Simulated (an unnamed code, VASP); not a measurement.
## C (undercooled, nearly rigid carbon at 4800 K): VASP beside the unnamed code

Wanted: the spread between two codes on one cell, functional and k mesh. The cell is taken from a series of runs on this material, whose earlier steps may have relaxed, scaled, displaced or heated it; both programs get it as it stands.

Method: plane waves, with VASP 6.6.1 beside it; PBE, in the unnamed code.

### 1. Starting point

The cell holds 160 atoms: 160 C. Cell: a = 12.112 Å, b = 12.112 Å, c = 12.112 Å, α = 90.0°, β = 90.0°, γ = 90.0°. As first built, before any earlier steps moved the atoms or strained the cell (in the runner's words): 160 atoms (160 C) placed at random at 1.8 g/cm^3, melted at 5500 K for 10 ps at fixed volume with the LCBOP (Los and Fasolino, Phys. Rev. B 68, 024107 (2003)). Snapshot at the end of a hold of 5 ps at 4800 K and fixed volume.

### 2. VASP: single point, PBE

With cell and atoms fixed, the geometry can't cause a difference; cores, projectors, grids and the points listed under the comparison can.

Lines of VASP's logs that name or quote its potential files are left out.

Input file INCAR:

```
SYSTEM = C
PREC = Accurate
ENCUT = 600
EDIFF = 1E-06
NELM = 120
ISMEAR = -1
SIGMA = 0.05
LREAL = Auto
ALGO = Normal
GGA = PE
NBANDS = 432
LORBIT = 11
LWAVE = .FALSE.
LCHARG = .FALSE.
ISIF = 2
LASPH = .TRUE.
GGA_COMPAT = .FALSE.
EFERMI = MIDGAP
```

Input file POSCAR:

```
C
1.0
   12.1119000000      0.0000000000      0.0000000000
    0.0000000000     12.1119000000      0.0000000000
    0.0000000000      0.0000000000     12.1119000000
C
160
Direct
    0.6369900000      0.8985000000      0.4865100000
    0.8577900000      0.6336000000      0.8062500000
    0.4056900000      0.2997100000      0.0315200000
    0.1537900000      0.2922900000      0.4029900000
    0.9801000000      0.7466100000      0.1685700000
    0.7795300000      0.0258900000      0.5570600000
    0.8973900000      0.1108100000      0.2451200000
    0.5057500000      0.4290600000      0.6838200000
    0.8317300000      0.1720400000      0.8607100000
    0.0243700000      0.3439500000      0.2388800000
    0.8184200000      0.7480800000      0.8334000000
    0.8301700000      0.9093100000      0.2676200000
    0.0385700000      0.2460600000      0.8536500000
    0.2490400000      0.0049200000      0.4911600000
    0.1790300000      0.5504100000      0.1646700000
    0.5814300000      0.1427600000      0.1817900000
    0.2423400000      0.5465700000      0.9454300000
    0.2704800000      0.2926900000      0.8739400000
    0.3857600000      0.0720000000      0.0241900000
    0.3253600000      0.9995400000      0.8378400000
    0.1340000000      0.6064100000      0.5661400000
    0.0525400000      0.3581600000      0.3627400000
    0.9187400000      0.5872800000      0.5378800000
    0.0914500000      0.7692000000      0.3485900000
    0.8395500000      0.8199200000      0.0416500000
    0.0018600000      0.3622900000      0.8506900000
    0.2017200000      0.2997700000      0.5100200000
    0.5442000000      0.9520400000      0.0042800000
    0.8126800000      0.2219800000      0.6418200000
    0.4478700000      0.9708300000      0.0644900000
[... 124 atom lines left out ...]
    0.5296800000      0.4597700000      0.0052800000
    0.2830800000      0.8619300000      0.3313400000
    0.1628800000      0.2268900000      0.8331500000
    0.7098500000      0.7689200000      0.8935800000
    0.4680200000      0.7662900000      0.6884100000
    0.6631800000      0.5710100000      0.7329000000
```

Input file KPOINTS:

```
Automatic mesh
0
Gamma
1 1 1
0 0 0
```

Potentials, in the order of the species: C (PBE family, release 64).

Run with:

```console
$ export OMP_NUM_THREADS=3
$ mpirun -np 1 vasp_gam
```

Numbers of over 12 decimals in the logs are rounded to 6 here.

The log of the run:

```text
[banner, memory and clock lines left out]
running    1 mpi-ranks, on    1 nodes
[...]
Offloading initialized ...    1 GPUs detected
[...]
LDA part: xc-table for (Slater+PW92), standard interpolation
 POSCAR, INCAR and KPOINTS ok, starting setup
[...]
entering main loop
       N       E                     dE             d eps       ncg     rms          rms(c)
DAV:   1     0.493631476920E+04    0.49363E+04   -0.38705E+05   864   0.161E+03
DAV:   2    -0.884481704088E+03   -0.58208E+04   -0.55063E+04  1104   0.344E+02
DAV:   3    -0.138469307578E+04   -0.50021E+03   -0.48464E+03  1032   0.997E+01
DAV:   4    -0.140218329498E+04   -0.17490E+02   -0.17311E+02  1088   0.196E+01
[...]
DAV:  19    -0.132460372564E+04    0.12183E-04   -0.18473E-05   904   0.776E-03    0.506E-03
DAV:  20    -0.132460372309E+04    0.25567E-05   -0.28767E-06   824   0.310E-03    0.291E-03
DAV:  21    -0.132460372266E+04    0.42763E-06   -0.92358E-07   592   0.187E-03
   1 F= -.13246037E+04 E0= -.13245433E+04  d E =-.120857E+00
```

Hardware: 1 × NVIDIA H100 80GB HBM3 (shared with other runs) with 1 MPI rank × 3 threads of AMD EPYC 7R13 (Zen 3), shared host.

OUTCAR, selected parts (step 2):

```text
  FREE ENERGIE OF THE ION-ELECTRON SYSTEM (eV)
  ---------------------------------------------------
  free  energy   TOTEN  =     -1324.6037226595 eV

  energy  without entropy=    -1324.4828658226  energy(sigma->0) =    -1324.54329424
```

The run ends at a pressure of -9.88 GPa, with forces up to 0.091 eV/Å.

### 3. The unnamed code: single point, PBE

The unnamed code runs on its default PAW (the set named soft_2) files.

The same cell, functional, mesh and smearing now go to the unnamed code, which takes its cutoff from its data sets.

Input file input.yaml:

```yaml
crystal:
  lattice:
    - [12.1119, 0.0, 0.0]
    - [0.0, 12.1119, 0.0]
    - [0.0, 0.0, 12.1119]
  atoms:
    - { symbol: C, position: [0.63699, 0.8985, 0.48651] }
    - { symbol: C, position: [0.85779, 0.6336, 0.80625] }
    - { symbol: C, position: [0.40569, 0.29971, 0.03152] }
    - { symbol: C, position: [0.15379, 0.29229, 0.40299] }
    - { symbol: C, position: [0.9801, 0.74661, 0.16857] }
    - { symbol: C, position: [0.77953, 0.02589, 0.55706] }
    - { symbol: C, position: [0.89739, 0.11081, 0.24512] }
    - { symbol: C, position: [0.50575, 0.42906, 0.68382] }
    - { symbol: C, position: [0.83173, 0.17204, 0.86071] }
    - { symbol: C, position: [0.02437, 0.34395, 0.23888] }
    - { symbol: C, position: [0.81842, 0.74808, 0.8334] }
    - { symbol: C, position: [0.83017, 0.90931, 0.26762] }
    - { symbol: C, position: [0.03857, 0.24606, 0.85365] }
    - { symbol: C, position: [0.24904, 0.00492, 0.49116] }
    - { symbol: C, position: [0.17903, 0.55041, 0.16467] }
    - { symbol: C, position: [0.58143, 0.14276, 0.18179] }
    - { symbol: C, position: [0.24234, 0.54657, 0.94543] }
    - { symbol: C, position: [0.27048, 0.29269, 0.87394] }
    - { symbol: C, position: [0.38576, 0.072, 0.02419] }
    - { symbol: C, position: [0.32536, 0.99954, 0.83784] }
    - { symbol: C, position: [0.134, 0.60641, 0.56614] }
    - { symbol: C, position: [0.05254, 0.35816, 0.36274] }
    - { symbol: C, position: [0.91874, 0.58728, 0.53788] }
    - { symbol: C, position: [0.09145, 0.7692, 0.34859] }
    - { symbol: C, position: [0.83955, 0.81992, 0.04165] }
    - { symbol: C, position: [0.00186, 0.36229, 0.85069] }
    - { symbol: C, position: [0.20172, 0.29977, 0.51002] }
    - { symbol: C, position: [0.5442, 0.95204, 0.00428] }
    - { symbol: C, position: [0.81268, 0.22198, 0.64182] }
    - { symbol: C, position: [0.44787, 0.97083, 0.06449] }
[... 124 atom lines left out ...]
    - { symbol: C, position: [0.52968, 0.45977, 0.00528] }
    - { symbol: C, position: [0.28308, 0.86193, 0.33134] }
    - { symbol: C, position: [0.16288, 0.22689, 0.83315] }
    - { symbol: C, position: [0.70985, 0.76892, 0.89358] }
    - { symbol: C, position: [0.46802, 0.76629, 0.68841] }
    - { symbol: C, position: [0.66318, 0.57101, 0.7329] }
kpoints:
  mp_grid: { grid: [1, 1, 1] }
hamiltonian:
  xc: pbe
scf:
  occupations: { method: fermi_dirac, width: 0.05 }
output:
  forces: true
  stress: true
  populations: intrinsic
  dos:
    method: { smearing: { sigma: 0.08 } }
    de: 0.1
    projected: { site_lists: { C: [C] } }
  eigenvalues: true
  write_density: true
  write_potential: true
  volumetric_format: npy
```

Run with:

```console
$ dft run input.yaml --threads 4 --pin off --max-ram 8192MiB --backend cpu --events-out ev --progress --plain --runs-dir out
```

The log of the run:

```text
Engine: dft, aarch64-unknown-linux-gnu
Pseudopotentials: kind: paw
Pseudopotential: C, paw, valence charge 4, recommended cutoff 420 eV (normal), C.paw
Functional definition: PBE
  parameter kappa = 0.804
  parameter beta = 0.066725
  exchange = pbe_x(kappa = kappa, mu = beta*pi^2/3)
  correlation = pbe_c(beta = beta)
Crystal: 160 atoms, lattice volume = 1776.793 Å³
Basis set: ecut = 420 eV, 34697 PW (Γ), exchange–correlation on 162×162×162 points (8 copies of the dense FFT grid, shifted against one another)
Bands: 480, of which v1, the nominal top of the filled ones, is band 320 counted from 1 (319 counted from 0)
Symmetry: 1 space group operations
Space group: P1 (ITA 1), of the structure as read, at distance tolerance 1.2e-4 Å
k-points: 1
Non-local potential: C, projectors of the file, l = 0: 2, l = 1: 2, l = 2: 1
PAW form: soft (Blöchl's): semilocal exchange-correlation on the pseudo side does not see the compensation charge
PAW one-centre angular grid: C, 110 points (default); XC on 64 Gauss nodes
Initial density: superposition of atomic densities (neutral atoms: chi_scale 0, normalization atom), corrected by the library's trained network
Initial wavefunctions: pseudopotential atomic-orbital guess
Functional: x = pbe(κ = 0.804, μ = 0.219515), c = pbe(β = 0.066725)
SCF iter   1: F=—  HF=-39999.575001 eV  |F-HF|=—  |Δ(HF+E_count)|=         —  Δρ=1.45e-2  dr2=6.66e0  ethr=1.77e-3  ⟨swp⟩=6.0  Hψ=2114  notcnv=0  defer=98
preconditioner: auto → LDOS  [insulator: Δε(μ)=0.283 eV  Ē_g=13.443 eV  σ=0.050 eV  W_gap=0.89  n_scr=364 (ndim 8)  ℏωp=22.3 eV  f_vac=0.156  D(μ)=6.10/eV (n_scr^D=18)  ε∞_Penn≈3.7  β→1.0]
SCF iter   2: F=—  HF=-39999.572738 eV  |F-HF|=—  |Δ(HF+E_count)|=   2.26e-3  Δρ=1.24e-2  dr2=6.17e0  ethr=1.04e-3  ⟨swp⟩=2.0  Hψ=767  notcnv=0  defer=128
SCF iter   3: F=—  HF=-39998.643272 eV  |F-HF|=—  |Δ(HF+E_count)|=   9.29e-1  Δρ=3.37e-3  dr2=3.39e-1  ethr=9.65e-4  ⟨swp⟩=2.0  Hψ=614  notcnv=0  defer=128
SCF iter   4: F=—  HF=-39998.595299 eV  |F-HF|=—  |Δ(HF+E_count)|=   4.80e-2  Δρ=1.02e-3  dr2=3.10e-2  ethr=5.30e-5  ⟨swp⟩=2.0  Hψ=678  notcnv=0  defer=128
SCF iter   5: F=—  HF=-39998.591640 eV  |F-HF|=—  |Δ(HF+E_count)|=   3.66e-3  Δρ=4.10e-4  dr2=4.32e-3  ethr=4.84e-6  ⟨swp⟩=2.0  Hψ=646  notcnv=0  defer=128
SCF iter   6: F=—  HF=-39998.591355 eV  |F-HF|=—  |Δ(HF+E_count)|=   2.85e-4  Δρ=1.90e-4  dr2=8.62e-4  ethr=6.75e-7  ⟨swp⟩=2.0  Hψ=646  notcnv=0  defer=128
SCF iter   7: F=—  HF=-39998.591290 eV  |F-HF|=—  |Δ(HF+E_count)|=   6.55e-5  Δρ=8.41e-5  dr2=1.58e-4  ethr=1.35e-7  ⟨swp⟩=2.0  Hψ=587  notcnv=0  defer=128
SCF iter   8: F=—  HF=-39998.591281 eV  |F-HF|=—  |Δ(HF+E_count)|=   8.56e-6  Δρ=3.74e-5  dr2=3.13e-5  ethr=2.47e-8  ⟨swp⟩=2.0  Hψ=590  notcnv=0  defer=128
SCF iter   9: F=—  HF=-39998.594699 eV  |F-HF|=—  |Δ(HF+E_count)|=   3.42e-3  Δρ=1.59e-5  dr2=5.43e-6  ethr=4.89e-9  ⟨swp⟩=2.0  Hψ=638  notcnv=0  defer=128
SCF iter  10: F=—  HF=-39998.594699 eV  |F-HF|=—  |Δ(HF+E_count)|=   7.65e-8  Δρ=7.64e-6  dr2=1.29e-6  ethr=8.48e-10  ⟨swp⟩=2.0  Hψ=646  notcnv=0  defer=128
SCF iter  11: F=—  HF=-39998.594699 eV  |F-HF|=—  |Δ(HF+E_count)|=   5.31e-9  Δρ=3.14e-6  dr2=2.13e-7  ethr=2.01e-10  ⟨swp⟩=2.0  Hψ=627  notcnv=0  defer=128
SCF iter  12: F=-39998.594699 eV  HF=-39998.594699 eV  |F-HF|=2.39e-8  |Δ(HF+E_count)|=   6.28e-9  Δρ=1.34e-6  dr2=3.91e-8  ethr=1.56e-11  ⟨swp⟩=26.0  Hψ=4408  notcnv=0
SCF 1 converged in 12 iterations: F = -39998.594699 eV  dr2 = 3.91e-8
  greatest PAW one-centre occupation: 0.709 electrons in one spin orbital (limit 2), on the C atom at site 59 (counted from 0), in its partial waves of l = 0
[...]
atom 157  C     -0.00893188    -0.00775678    -0.01354993
  atom 158  C      0.00219161     0.00184233     0.00134091
  atom 159  C      0.00180496    -0.00007819     0.00436468
  atom 160  C     -0.00159092    -0.00025012     0.00169922
  max |Σ_I F_I| component: 9.73e-5 eV/Å
--- Stress (GPa, compression-positive) ---
      -12.996117      -1.330809       0.134645
       -1.330809      -9.693167      -0.040118
        0.134645      -0.040119      -6.786692
  P = ⅓ Tr σ = -9.8253 GPa (-98.253 kbar)
--- Band table (eV) ---
  k-point 0: bands = [... 316 lower, 4.2297, 4.2837, 4.3742, 4.4443, 4.6625, 4.6985, 4.7404, 4.7817, ... 156 higher]
--- intrinsic populations: 160 sites ---
  site symbol       q [e]
     0      C      3.9812
     1      C      3.9893
     2      C      3.9967
     3      C      3.9960
     4      C      4.0198
     5      C      3.9819
     6      C      4.0174
     7      C      4.0026
     8      C      3.9656
     9      C      3.9761
    10      C      3.9908
    11      C      4.0131
    12      C      4.0072
    13      C      4.0219
    14      C      4.0389
    15      C      3.9697
    16      C      4.0202
    17      C      4.0486
    18      C      3.9946
    19      C      4.0250
    20      C      4.0245
    21      C      4.0374
    22      C      3.9875
    23      C      3.9993
[...]
152      C      4.0407
   153      C      3.9941
   154      C      3.9434
   155      C      4.0164
   156      C      4.0170
   157      C      4.0202
   158      C      4.0305
   159      C      4.0020
  spilling = 0.000000 (of n_electrons = 640.000000)
```

Elapsed: 53 s, on 4 threads of Arm Neoverse V1, shared host.

The column dr2 measures how far the density is from self-consistency, as an energy; F and HF (Harris–Foulkes) agree once it is small.

### 4. Comparison

Known differences besides the potentials themselves: the cutoff is 420 eV in the unnamed code and 600 eV in VASP (PREC = Accurate, projectors in real space). Total energies have different zeros and are not compared.

Both answers:

```csv
quantity,unnamed code,VASP,difference
pressure (GPa),-9.83,-9.88,+0.05
gap on the k mesh (eV),0.218,0.218,0.000
```

The largest component of a force difference here is 66 meV/Å. A gap on the mesh is an upper bound, since the band edges may lie between its points.

### 5. Summary of results

```json
{
 "r.m.s. force difference (single point, PBE)": "15 meV/Å"
}
```

The r.m.s. force difference is 15 meV/Å (single point, PBE), beyond the 12 meV/Å picked in this series as the mark of a large difference. What causes the difference of the single point, PBE pair stays open here. How closely two codes agree says nothing of how well the functional describes the real material.

[Lines on the potential files, build, host, timing and source positions are cut from VASP's logs without a mark.]

[Logs are printed without paths, hosts, clocks, repeated set-up lines and the standing remarks that a program may print on its own settings, such as how far it seeks lower states.]

[Hosts, paths, dates, database ids (printed as entryN), source tags and the programs' standing remarks are cut or masked in the printed files.]

[VASP runs that did not converge can be left out without a line of their own.]
